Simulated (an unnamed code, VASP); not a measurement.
# Cross-check of Zn9Cu23 (Cu0.73Zn0.27, face-centred cubic solid solution) between VASP and the unnamed code

Aim: how closely do two programs agree when they are given the same cell, functional and k mesh? The cell is invented: As first built, before any earlier steps moved the atoms or strained the cell (in the runner's words): 2x2x2 conventional cells of the Cu type (32 atoms: 23 Cu, 9 Zn); Cu/Zn share their sites, the best of 600 random draws by like-pair counts in two shells; start lattice by linear mixing of the end members' cells; atoms moved at random by 0.02 A. It may not be a known or stable phase. Of the first pair: The structure shown is the start of the unnamed-code relaxation below; VASP solves that cell, so the two are compared at the walk's first step.

Calculated with the unnamed code; plane waves, with VASP 6.6.1 beside it; PBE.

### 1. The structure

The cell holds 32 atoms: 23 Cu and 9 Zn. Its edges and angles: a = 7.400 Å, b = 7.400 Å, c = 7.400 Å, α = 90.0°, β = 90.0°, γ = 90.0°. It derives from Cu (Cu type, space group 225), repeated 2×2×2. As first built, before any earlier steps moved the atoms or strained the cell (in the runner's words): 2x2x2 conventional cells of the Cu type (32 atoms: 23 Cu, 9 Zn); Cu/Zn share their sites, the best of 600 random draws by like-pair counts in two shells; start lattice by linear mixing of the end members' cells; atoms moved at random by 0.02 A.

### 2. The unnamed code: relaxation, PBE

The unnamed code runs on its default PAW (the set named soft_2) files.

The two programs are compared at the cell with which this relaxation starts, whose forces are those of its first step.

input.yaml

```yaml
crystal:
  lattice:
    - [7.39986, 0.0, 0.0]
    - [0.0, 7.39986, 0.0]
    - [0.0, 0.0, 7.39986]
  atoms:
    - { symbol: Cu, position: [0.00304, 0.24996, 0.24665] }
    - { symbol: Cu, position: [0.25042, 0.99806, 0.25086] }
    - { symbol: Cu, position: [0.00026, 0.9966, 0.50208] }
    - { symbol: Cu, position: [0.25168, 0.00255, 0.75028] }
    - { symbol: Cu, position: [0.24874, 0.25312, 0.50016] }
    - { symbol: Cu, position: [0.00212, 0.49985, 0.99712] }
    - { symbol: Cu, position: [0.99891, 0.49649, 0.49752] }
    - { symbol: Cu, position: [0.99884, 0.74833, 0.7561] }
    - { symbol: Cu, position: [0.2475, 0.49892, 0.75109] }
    - { symbol: Cu, position: [0.50552, 0.00018, 0.00156] }
    - { symbol: Cu, position: [0.49938, 0.24754, 0.24829] }
    - { symbol: Cu, position: [0.75245, 0.99971, 0.25008] }
    - { symbol: Cu, position: [0.49992, 0.00339, 0.50428] }
    - { symbol: Cu, position: [0.75013, 0.99866, 0.74896] }
    - { symbol: Cu, position: [0.74606, 0.24922, 0.50159] }
    - { symbol: Cu, position: [0.50151, 0.49845, 0.99996] }
    - { symbol: Cu, position: [0.49891, 0.75011, 0.2527] }
    - { symbol: Cu, position: [0.75071, 0.49802, 0.24892] }
    - { symbol: Cu, position: [0.74815, 0.75032, 0.99911] }
    - { symbol: Cu, position: [0.49642, 0.4984, 0.50187] }
    - { symbol: Cu, position: [0.49697, 0.74726, 0.75076] }
    - { symbol: Cu, position: [0.75546, 0.50082, 0.74774] }
    - { symbol: Cu, position: [0.74913, 0.75129, 0.50399] }
    - { symbol: Zn, position: [0.00406, 0.99724, 0.99866] }
    - { symbol: Zn, position: [0.24936, 0.25001, 0.00167] }
    - { symbol: Zn, position: [0.00092, 0.2497, 0.75403] }
    - { symbol: Zn, position: [0.00022, 0.7461, 0.25003] }
    - { symbol: Zn, position: [0.24875, 0.4995, 0.25497] }
    - { symbol: Zn, position: [0.25135, 0.74651, 0.00039] }
    - { symbol: Zn, position: [0.25125, 0.74884, 0.50233] }
    - { symbol: Zn, position: [0.74871, 0.25185, 0.99846] }
    - { symbol: Zn, position: [0.49784, 0.25229, 0.74602] }
kpoints:
  mp_grid: { grid: [3, 3, 3] }
hamiltonian:
  xc: pbe
scf:
  occupations: { method: methfessel_paxton, width: 0.15 }
output:
  forces: true
  stress: true
relax:
  f_tol: 0.02
  max_steps: 45
  cell: { stress_tol: 0.1 }
```

Command:

```
dft run input.yaml --threads 8 --pin off --max-ram 15360MiB --backend cpu --events-out ev --progress --plain --runs-dir out
```

Numbers of over 12 decimals in the logs are rounded to 6 here.

The program printed:

```text
The last accepted step is kept in <dir> (removed where the run ends without a failure and the disk answers)
Engine: dft, x86_64-unknown-linux-gnu
Pseudopotentials: kind: paw
Pseudopotential: Cu, paw, valence charge 19, recommended cutoff 420 eV (normal), Cu.paw
Pseudopotential: Zn, paw, valence charge 12, recommended cutoff 420 eV (normal), Zn.paw
Functional definition: PBE
  parameter kappa = 0.804
  parameter beta = 0.066725
  exchange = pbe_x(kappa = kappa, mu = beta*pi^2/3)
  correlation = pbe_c(beta = beta)
Crystal: 32 atoms, lattice volume = 405.201 Å³
Basis set: ecut = 420 eV, 7881 PW (Γ), exchange–correlation on 100×100×100 points (8 copies of the dense FFT grid, shifted against one another)
Bands: 327, of which v1, the nominal top of the filled ones, is band 273 counted from 1 (272 counted from 0)
Symmetry: 1 space group operations
Space group: P1 (ITA 1), of the structure as read, at distance tolerance 7.4e-5 Å
k-points: 14 of 27 (time reversal used)
Non-local potential: Cu, projectors of the file, l = 0: 3, l = 1: 2, l = 2: 3, l = 3: 1
Non-local potential: Zn, projectors of the file, l = 0: 2, l = 1: 2, l = 2: 3, l = 3: 1
PAW form: soft (Blöchl's): semilocal exchange-correlation on the pseudo side does not see the compensation charge
PAW one-centre angular grid: Cu, 590 points (default); XC on 64 Gauss nodes
PAW one-centre angular grid: Zn, 590 points (default); XC on 64 Gauss nodes
Initial density: superposition of atomic densities (neutral atoms: chi_scale 0, normalization atom), corrected by the library's trained network
Initial wavefunctions: pseudopotential atomic-orbital guess
Functional: x = pbe(κ = 0.804, μ = 0.219515), c = pbe(β = 0.066725)
SCF iter   1: F=—  HF=-182251.442977 eV  |F-HF|=—  |Δ(HF+E_count)|=         —  Δρ=1.46e-3  dr2=8.09e-3  ethr=1.77e-3  ⟨swp⟩=5.0  Hψ=16431  notcnv=0  defer=126
preconditioner: auto → Kerker (q_TF=auto, 2.866 Å⁻¹)  [metal: Δε(μ)=0.045 eV  Ē_g=10.183 eV  σ=0.150 eV  W_gap=0.25  n_scr=170 (ndim 8)  ℏωp=35.0 eV  f_vac=0.000  D(μ)=10.51/eV (n_scr^D=80)]
SCF iter   2: F=—  HF=-182251.443391 eV  |F-HF|=—  |Δ(HF+E_count)|=   4.14e-4  S|Δr|=    0.00e0  Δρ=7.00e-4  dr2=3.19e-3  ethr=1.48e-6  ⟨swp⟩=2.4  Hψ=7928  notcnv=0  defer=127
SCF iter   3: F=—  HF=-182251.443244 eV  |F-HF|=—  |Δ(HF+E_count)|=   1.47e-4  S|Δr|=    0.00e0  Δρ=4.25e-4  dr2=1.12e-3  ethr=5.86e-7  ⟨swp⟩=2.0  Hψ=5816  notcnv=0  defer=127
SCF iter   4: F=—  HF=-182251.443056 eV  |F-HF|=—  |Δ(HF+E_count)|=   1.87e-4  S|Δr|=    0.00e0  Δρ=1.32e-4  dr2=1.20e-4  ethr=2.06e-7  ⟨swp⟩=2.0  Hψ=6487  notcnv=0  defer=127
SCF iter   5: F=—  HF=-182251.443015 eV  |F-HF|=—  |Δ(HF+E_count)|=   4.14e-5  S|Δr|=    0.00e0  Δρ=8.61e-5  dr2=2.92e-5  ethr=2.19e-8  ⟨swp⟩=2.0  Hψ=6728  notcnv=0  defer=127
SCF iter   6: F=—  HF=-182251.441935 eV  |F-HF|=—  |Δ(HF+E_count)|=   1.08e-3  S|Δr|=    0.00e0  Δρ=3.65e-5  dr2=5.88e-6  ethr=5.36e-9  ⟨swp⟩=2.0  Hψ=7228  notcnv=0  defer=127
SCF iter   7: F=—  HF=-182251.441934 eV  |F-HF|=—  |Δ(HF+E_count)|=   1.08e-6  S|Δr|=    0.00e0  Δρ=1.03e-5  dr2=5.24e-7  ethr=1.08e-9  ⟨swp⟩=2.0  Hψ=7344  notcnv=0  defer=127
SCF iter   8: F=—  HF=-182251.441934 eV  |F-HF|=—  |Δ(HF+E_count)|=   1.85e-7  S|Δr|=    0.00e0  Δρ=8.76e-6  dr2=3.06e-7  ethr=9.62e-11  ⟨swp⟩=2.0  Hψ=7784  notcnv=0  defer=127
SCF iter   9: F=-182251.441934 eV  HF=-182251.441934 eV  |F-HF|=5.09e-8  |Δ(HF+E_count)|=   8.09e-8  S|Δr|=    0.00e0  Δρ=2.83e-6  dr2=4.55e-8  ethr=1.83e-11  ⟨swp⟩=3.9  Hψ=18328  notcnv=0
SCF 1 converged in 9 iterations: F = -182251.441934 eV  dr2 = 4.55e-8
  greatest PAW one-centre occupation: 1.000 electrons in one spin orbital (limit 2), on the Cu atom at site 2 (counted from 0), in its partial waves of l = 0
relax step   1: F+E_penalty+E_count = -182251.44193378 eV  Δ(F+E_penalty+E_count) = +0.000e0 eV  max|allowed force component| = 6.918e-1 eV/Å  Δτ_max = 0.0000 Å  P = -1.318 GPa  Ω = 405.201 Å³  (9 SCF iters, dr2 threshold 1.00e-7 eV, accepted)
[...]
relax step   5: F+E_penalty+E_count = -182251.70512786 eV  Δ(F+E_penalty+E_count) = -4.333e-4 eV  max|allowed force component| = 2.810e-3 eV/Å  Δτ_max = 0.0013 Å  P = +0.011 GPa  Ω = 400.669 Å³  energy of the carried Pulay correction = +3.254e-3 eV  (7 SCF iters, dr2 threshold 3.27e-8 eV, accepted)
[...]
relax step   6: F+E_penalty+E_count = -182251.70171485 eV  Δ(F+E_penalty+E_count) = +3.413e-3 eV  max|allowed force component| = 2.842e-3 eV/Å  Δτ_max = 0.0000 Å  P = +0.020 GPa  Ω = 400.669 Å³  stress off target by 7.31e-2 GPa  SCF on the basis re-selected at this cell (its energy is not comparable with the rows above)  (6 SCF iters)
basis re-selected at this cell: Δ(F+E_penalty+E_count) = +3.413e-3 eV, ΔP = +0.009 GPa vs the last step (what re-selecting the basis moved, of the pressure what is left beyond the Pulay correction that the steps carried, after the strain that the cell walked since its last selection, with what the two solves' SCF thresholds leave and, on support functions, any second-order correction that the steps lacked; it is no m [...]
SCF converged after 6 iterations
Stability not checked: this state was not tested for a lower state beside it, because cold or Methfessel-Paxton smearing, or corrected tetrahedra, fill the levels in a way that the test cannot read (fill_not_monotonic; see scf.lower_state_search)
Free energy (F): -182251.701715 eV
Harris-Foulkes:  -182251.701715 eV  (|F-HF|=8.73e-10)
Internal energy: -182251.722381 eV  (E = F + TS)
E sigma→0 (E₀):  -182251.706881 eV
Entropy (-TS):   0.020666 eV (0.646 meV/atom)
Fermi energy:    15.261217 eV
--- Per-component energies (eV) ---
  E_band       = -8112.837114
  E_kinetic    = 8077.459332
  E_local      = -113019.029873  (includes V_loc(G=0)·N_el)
  E_nonlocal   = 14464.352546
  E_hartree    = 49712.479548
  E_xc         = -3301.269426
  E_vxc        = -3134.616195  (∫ρ·V_xc dr)
  E_paw        = -54673.202895  (= ΣΔE_a)
  E_vpaw       = -13925.956870  (= ΣTr[D̂ρ^β])
  E_aug_tail   = 0.003455  (compensation charges beyond the density's cutoff)
  E_ewald      = -83512.515068
  E_smearing   = 0.020666  (= −TS)
  E_closure    = -0.000000  (closes the sum)
  Σ components = -182251.701715   (vs F -182251.701715, Δ=0.00e0)
--- Forces (eV/Å), atoms counted from 1 ---
  atom   1  Cu    -0.00121533    -0.00019780     0.00105116
  atom   2  Cu     0.00021680     0.00067954    -0.00099599
  atom   3  Cu    -0.00139118     0.00070118    -0.00004803
  atom   4  Cu     0.00071719    -0.00091653     0.00050877
  atom   5  Cu     0.00101569    -0.00053120    -0.00178205
  atom   6  Cu    -0.00082724     0.00094388    -0.00010474
  atom   7  Cu    -0.00117665    -0.00024237     0.00006199
  atom   8  Cu    -0.00086274    -0.00082578     0.00051757
  atom   9  Cu     0.00141232     0.00117148     0.00075423
  atom  10  Cu     0.00067133    -0.00006048     0.00046768
  atom  11  Cu    -0.00002734    -0.00059536     0.00133602
  atom  12  Cu    -0.00038058    -0.00018362    -0.00030865
  atom  13  Cu     0.00101740    -0.00021435    -0.00004354
  atom  14  Cu    -0.00102329    -0.00049803     0.00028454
  atom  15  Cu    -0.00101972    -0.00018965    -0.00063280
  atom  16  Cu     0.00094051     0.00061982    -0.00017159
  atom  17  Cu    -0.00073862    -0.00039198    -0.00008068
  atom  18  Cu    -0.00026937     0.00033146    -0.00090295
  atom  19  Cu     0.00051641    -0.00063706    -0.00063568
  atom  20  Cu     0.00106989     0.00058917     0.00026696
  atom  21  Cu    -0.00036924    -0.00035244     0.00022885
  atom  22  Cu    -0.00099480     0.00096605    -0.00002174
  atom  23  Cu     0.00004013    -0.00017086     0.00001927
  atom  24  Zn    -0.00227860    -0.00123979     0.00120050
  atom  25  Zn     0.00140076     0.00160598     0.00175897
  atom  26  Zn    -0.00150721    -0.00038646     0.00187253
  atom  27  Zn    -0.00011753     0.00087459    -0.00190475
  atom  28  Zn     0.00097425     0.00127442    -0.00284193
  atom  29  Zn     0.00024383    -0.00204820     0.00101466
  atom  30  Zn     0.00170309    -0.00075842    -0.00091232
  atom  31  Zn    -0.00045524     0.00026666    -0.00034358
  atom  32  Zn     0.00271407     0.00041519     0.00038790
  max |Σ_I F_I| component: 1.01e-6 eV/Å
--- Stress (GPa, compression-positive) ---
       -0.029416      -0.014403       0.006606
       -0.014403       0.071090       0.001099
        0.006607       0.001099       0.019334
  P = ⅓ Tr σ = 0.0203 GPa (0.203 kbar)
--- Relaxed structure (5 steps of the walk, 5 accepted, 1 SCFs on fresh bases) ---
  F+E_penalty+E_count = -182251.70171485 eV   max|allowed force component| = 2.842e-3 eV/Å   (the final SCF, on the basis selected at the relaxed cell)
  cell:  # Å, volume = 400.6688 Å³
    - [7.313729, -0.00688735, -0.000552232]
    - [-0.00688735, 7.447976, -0.00541747]
    - [-0.000552232, -0.00541747, 7.355446]
  atoms:
    - { symbol: Cu, position: [-0.00040924, 0.248560, 0.253361] }
    - { symbol: Cu, position: [0.250661, 0.998341, 0.251300] }
    - { symbol: Cu, position: [-0.00150708, 0.999051, 0.500142] }
    - { symbol: Cu, position: [0.250478, 0.0011304, 0.750326] }
    - { symbol: Cu, position: [0.250305, 0.245976, 0.498280] }
    - { symbol: Cu, position: [0.000196467, 0.500708, 1.000468] }
    - { symbol: Cu, position: [0.997879, 0.501041, 0.499748] }
    - { symbol: Cu, position: [0.997080, 0.747731, 0.749885] }
    - { symbol: Cu, position: [0.250566, 0.499108, 0.748709] }
    - { symbol: Cu, position: [0.502957, -0.00157183, 0.00105307] }
    - { symbol: Cu, position: [0.500973, 0.246875, 0.255102] }
    - { symbol: Cu, position: [0.747698, 0.999123, 0.253171] }
    - { symbol: Cu, position: [0.502163, -0.0013901, 0.499293] }
    - { symbol: Cu, position: [0.749834, 0.998224, 0.748794] }
    - { symbol: Cu, position: [0.750118, 0.249427, 0.496657] }
    - { symbol: Cu, position: [0.501690, 0.500923, 1.000028] }
    - { symbol: Cu, position: [0.502527, 0.750189, 0.251039] }
    - { symbol: Cu, position: [0.747621, 0.499952, 0.252830] }
    - { symbol: Cu, position: [0.747349, 0.747224, 0.999210] }
    - { symbol: Cu, position: [0.502760, 0.500742, 0.500949] }
    - { symbol: Cu, position: [0.504949, 0.749922, 0.750034] }
    - { symbol: Cu, position: [0.750023, 0.502071, 0.749412] }
    - { symbol: Cu, position: [0.747526, 0.749776, 0.502616] }
    - { symbol: Zn, position: [-0.00440203, 0.996070, 0.999618] }
    - { symbol: Zn, position: [0.253165, 0.248001, 0.00353034] }
    - { symbol: Zn, position: [-0.00105033, 0.253585, 0.740733] }
    - { symbol: Zn, position: [-0.00887954, 0.748021, 0.253928] }
    - { symbol: Zn, position: [0.253610, 0.494920, 0.255886] }
    - { symbol: Zn, position: [0.256733, 0.748615, -0.00578788] }
    - { symbol: Zn, position: [0.253591, 0.753640, 0.507643] }
    - { symbol: Zn, position: [0.747286, 0.254067, 1.007563] }
    - { symbol: Zn, position: [0.501201, 0.249239, 0.742710] }
```

Wall time 4 min (8 threads of Intel Xeon at 2.70GHz, shared host); peak memory 5.2 GiB.

### 3. VASP: single point, PBE, start cell, pair 1

The same cell, functional, mesh and smearing now go to VASP, with its own data sets.

Lines of VASP's logs that name or quote its potential files are left out.

INCAR

```
SYSTEM = Zn9Cu23
PREC = Accurate
ENCUT = 520
EDIFF = 1E-06
NELM = 120
ISMEAR = 1
SIGMA = 0.15
LREAL = Auto
ALGO = Normal
GGA = PE
NBANDS = 212
LASPH = .TRUE.
LORBIT = 11
LWAVE = .FALSE.
LCHARG = .FALSE.
ISIF = 2
GGA_COMPAT = .FALSE.
KPAR = 4
```

POSCAR

```
Zn9Cu23
1.0
    7.3998600000      0.0000000000      0.0000000000
    0.0000000000      7.3998600000      0.0000000000
    0.0000000000      0.0000000000      7.3998600000
Cu Zn
23 9
Direct
    0.0030405981      0.2499641885      0.2466533151
    0.2504236567      0.9980594227      0.2508560973
    0.0002567616      0.9965999357      0.5020770663
    0.2516804372      0.0025541024      0.7502844648
    0.2487344355      0.2531264105      0.5001581111
    0.0021216618      0.4998472944      0.9971134589
    0.9989107902      0.4964958797      0.4975229261
    0.9988432214      0.7483249683      0.7560953856
    0.2475046825      0.4989148443      0.7510952910
    0.5055230775      0.0001756790      0.0015540835
    0.4993743125      0.2475452238      0.2482884811
    0.7524466679      0.9997081026      0.2500858124
    0.4999148633      0.0033919561      0.5042798107
    0.7501358134      0.9986540286      0.7489601155
    0.7460546551      0.2492209312      0.5015905706
    0.5015094880      0.4984553762      0.9999648642
    0.4989148443      0.7501087858      0.2526939699
    0.7507033917      0.4980229356      0.2489236283
    0.7481492893      0.7503250061      0.9991134967
    0.4964147970      0.4984013211      0.5018743598
    0.4969688616      0.7472573805      0.7507574468
    0.7554602384      0.5008202858      0.7477438762
    0.7491357945      0.7512844838      0.5039960215
    0.0040541308      0.9972350828      0.9986540286
    0.2493560689      0.2500047298      0.0016757074
    0.0009189363      0.2496939131      0.7540277789
    0.0002162203      0.7460951964      0.2500317574
    0.2487479493      0.4994959364      0.2549642831
    0.2513561067      0.7465141232      0.0003918993
    0.2512479966      0.7488384915      0.5023338279
    0.7487033538      0.2518561162      0.9984648358
    0.4978337428      0.2522885568      0.7460141138
```

KPOINTS

```
Automatic mesh
0
Gamma
3 3 3
0 0 0
```

The projector-augmented-wave data sets are Cu and Zn (PBE family, release 64).

Command:

```
mpirun -np 4 vasp_std
```

The program printed:

```text
[banner, memory and clock lines left out]
running    4 mpi-ranks, on    1 nodes
[...]
LDA part: xc-table for (Slater+PW92), standard interpolation
 POSCAR, INCAR and KPOINTS ok, starting setup
[...]
entering main loop
       N       E                     dE             d eps       ncg     rms          rms(c)
DAV:   1     0.400052313861E+04    0.40005E+04   -0.14676E+05  5936   0.296E+03
DAV:   2     0.723217574704E+03   -0.32773E+04   -0.31796E+04  5936   0.705E+02
DAV:   3    -0.555755941551E+02   -0.77879E+03   -0.73906E+03  5936   0.317E+02
DAV:   4    -0.117440711354E+03   -0.61865E+02   -0.59145E+02  6792   0.114E+02
[...]
DAV:  17    -0.968422691026E+02    0.84291E-06   -0.22220E-05  7236   0.499E-02    0.917E-03
DAV:  18    -0.968422694346E+02   -0.33202E-06   -0.12087E-05  6128   0.415E-02    0.653E-03
DAV:  19    -0.968422700724E+02   -0.63776E-06   -0.49830E-06  4896   0.257E-02
   1 F= -.96842270E+02 E0= -.96847149E+02  d E =0.146367E-01
```

OUTCAR, selected parts (step 3):

```text
  Total       -2.8369614     -0.9502087     -1.9189139     -0.3294681     -0.1598842     -0.0301060
  in kB      -11.2174334     -3.7571547     -7.5874452     -1.3027272     -0.6321871     -0.1190401
  external PRESSURE =      -7.5206778 kB  Pullay stress =       0.0000000 kB

 POSITION                                       TOTAL-FORCE (eV/Angst)
 -----------------------------------------------------------------------------------
      0.02250      1.84970      1.82520        -0.213452     -0.106025      0.307169
      1.85310      7.38550      1.85630         0.094755      0.149504      0.134099
      0.00190      7.37470      3.71530        -0.040830      0.173847     -0.062827
      1.86240      0.01890      5.55200         0.025587     -0.158130     -0.076713
      1.84060      1.87310      3.70110        -0.031784     -0.284804     -0.096510
      0.01570      3.69880      7.37850        -0.202610      0.070739      0.124281
      7.39180      3.67400      3.68160        -0.173437      0.058984      0.158093
      7.39130      5.53750      5.59500        -0.036425      0.003026     -0.306916
      1.83150      3.69190      5.55800         0.043865      0.089183     -0.083018
      3.74080      0.00130      0.01150        -0.136209     -0.127050     -0.025607
      3.69530      1.83180      1.83730         0.090194     -0.005735      0.234175
      5.56800      7.39770      1.85060        -0.124446     -0.005977      0.180154
      3.69930      0.02510      3.73160         0.047889     -0.152075     -0.241967
      5.55090      7.38990      5.54220        -0.058316     -0.113034     -0.007318
[...]
-----------------------------------------------------------------------------------
    total drift:                                0.003836      0.010338      0.000659

  FREE ENERGIE OF THE ION-ELECTRON SYSTEM (eV)
  ---------------------------------------------------
  free  energy   TOTEN  =       -96.8422700724 eV

  energy  without entropy=      -96.8569067673  energy(sigma->0) =      -96.84714897

[... 3 further parts left out ...]
[key lines of the parts left out:]
E-fermi :   6.2068
```

This run has no spin polarisation. Its electron count is odd, so without a moment it is a metal by construction. The k-mesh is coarse for a metal.

### 4. Side by side

Known differences besides the potentials themselves: the data sets hold 545 valence electrons in the unnamed code (on its default PAW (the set named soft_2) files) and 361 in VASP; the cutoff is 420 eV in the unnamed code and 520 eV in VASP (PREC = Accurate, projectors in real space). Total energies have different zeros and are not compared.

Forces on 9 of the 32 atoms, those with the largest forces and the largest differences (eV/Å; atoms numbered as in POSCAR):

| atom | unnamed code x, y, z | VASP x, y, z |
| --- | --- | --- |
| Cu1 | -0.209, -0.105, 0.300 | -0.213, -0.106, 0.307 |
| Cu4 | 0.025, -0.152, -0.071 | 0.026, -0.158, -0.077 |
| Zn25 | 0.335, -0.035, 0.158 | 0.337, -0.035, 0.157 |
| Zn26 | -0.081, 0.089, -0.692 | -0.085, 0.087, -0.691 |
| Zn27 | -0.575, 0.125, 0.187 | -0.571, 0.128, 0.185 |
| Zn28 | 0.279, -0.339, -0.028 | 0.280, -0.336, -0.031 |
| Zn29 | 0.398, 0.088, -0.301 | 0.395, 0.089, -0.298 |
| Zn30 | 0.070, 0.242, 0.351 | 0.067, 0.242, 0.349 |
| Zn32 | 0.091, -0.043, -0.073 | 0.093, -0.043, -0.066 |

The forces differ by 2.9 meV/Å r.m.s., which is 1.5 % of the r.m.s. force of 0.186 eV/Å (both taken over all components).

[end of part 1 of 2]

[Lines on the potential files, build, host, timing and source positions are cut from VASP's logs without a mark.]

[Logs are printed without paths, hosts, clocks, repeated set-up lines and the standing remarks that a program may print on its own settings, such as how far it seeks lower states.]

[Hosts, paths, dates, database ids (printed as entryN), source tags and the programs' standing remarks are cut or masked in the printed files.]

[VASP runs that did not converge can be left out without a line of their own.]
